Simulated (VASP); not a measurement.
The system is InAg3.

```
CELL_PARAMETERS angstrom
4.18704 0.00000 0.00000
0.00000 4.18704 0.00000
0.00000 0.00000 4.18704
ATOMIC_POSITIONS crystal
In 0.00000 0.00000 0.00000
Ag 0.00000 0.50000 0.50000
Ag 0.50000 0.50000 0.00000
Ag 0.50000 0.00000 0.50000
```

The cell comes from a database or a generator and needn't be the stable form of this composition.

* Program: VASP 6.6.1
* Task: relaxation of cell and atoms
* Functional: PBE
* Potentials or basis: VASP PAW PBE potentials, release 64 (In_d, Ag)
* Cutoff: 600 eV
* k mesh: 12 × 12 × 12
* Occupations: gaussian, width 0.1 eV
* Spin: no spin polarisation

At the start: pressure 2.9 GPa; volume 18.35 Å³/atom.

Task: Where does the relaxation end?

Result: Over 3 steps the energy falls by 5.5 meV/atom and the volume is 18.97 Å³/atom (+3.4 %); space group Pm-3m (No. 221, to 0.05 Å).

Step by step:
| step | energy change (eV) | largest force (eV/Å) | pressure (GPa) | volume (Å³) |
| --- | --- | --- | --- | --- |
| 1 | 0.0000 | 0.0000 | 2.88 | 73.40 |
| 2 | -0.0183 | 0.0000 | -1.36 | 76.97 |
| 3 | -0.0219 | 0.0000 | 0.00 | 75.89 |

Final structure:
```
In Ag
1.0
     4.23379    0.00000    0.00000
     0.00000    4.23379    0.00000
     0.00000    0.00000    4.23379
In Ag
1 3
Direct
  0.00000 0.00000 0.00000
  0.00000 0.50000 0.50000
  0.50000 0.50000 0.00000
  0.50000 0.00000 0.50000
```

The PBE cell relaxation behind this (4 atoms in its input) took 2.9 min of wall time on one MPI rank of Intel Xeon 6975P-C (Granite Rapids). Launch command: `mpirun -np 1 vasp_std > vasp.out`. The host was shared, so the time is rough.
